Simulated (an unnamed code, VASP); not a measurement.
## Li2Pt: VASP beside the unnamed code

```
Li Pt
1.0
     4.24108    0.00000    0.00000
    -2.12054    3.67289    0.00000
     0.00000    0.00000    2.69602
Li Pt
2 1
Direct
  0.33333 0.66667 0.50000
  0.66667 0.33333 0.50000
  0.00000 0.00000 0.00000
```

Change from the starting cell: volume scaled by 1.04, PAW files.

Alike in both runs: task electric field gradients; functional LDA; k mesh 9 × 9 × 12; occupations fermi-dirac, width 0.03 eV; no spin polarisation.

|  | VASP | unnamed code |
| --- | --- | --- |
| version | VASP 6.6.1 | unnamed code |
| potentials or method | VASP PAW LDA potentials, release 64 (Li_sv, Pt) | PAW with the unnamed code's default frozen-core files, scalar-relativistic |
| plane-wave cutoff (eV) | 520 | 420 |
| valence electrons in the cell | 16 | 24 |

VASP gave:

```
Vzz of the field gradient on the site that differs most (V/Å²) : -283.9
```

Problem. What did the unnamed code give for the same quantities?

Solution. Vzz of the field gradient on the site that differs most (V/Å²): -212.7.

The two sets of potentials don't hold the same shells in valence. The unnamed code warned: «gradients_without_spin_orbit».

 The runs have no spin-orbit coupling, so splittings on Pt are missing.

Cost of the runs:

- unnamed code: 4.4 s of wall time on 1 thread of an Arm Neoverse V1, started by `dft run input.yaml --threads 1 --pin off --max-ram 4096MiB --backend cpu --events-out ev --progress --plain --runs-dir out`.

Each time is that of a single run on a host shared with other jobs, which can slow it. A run may also have computed things that aren't shown. The unnamed code was a development build.
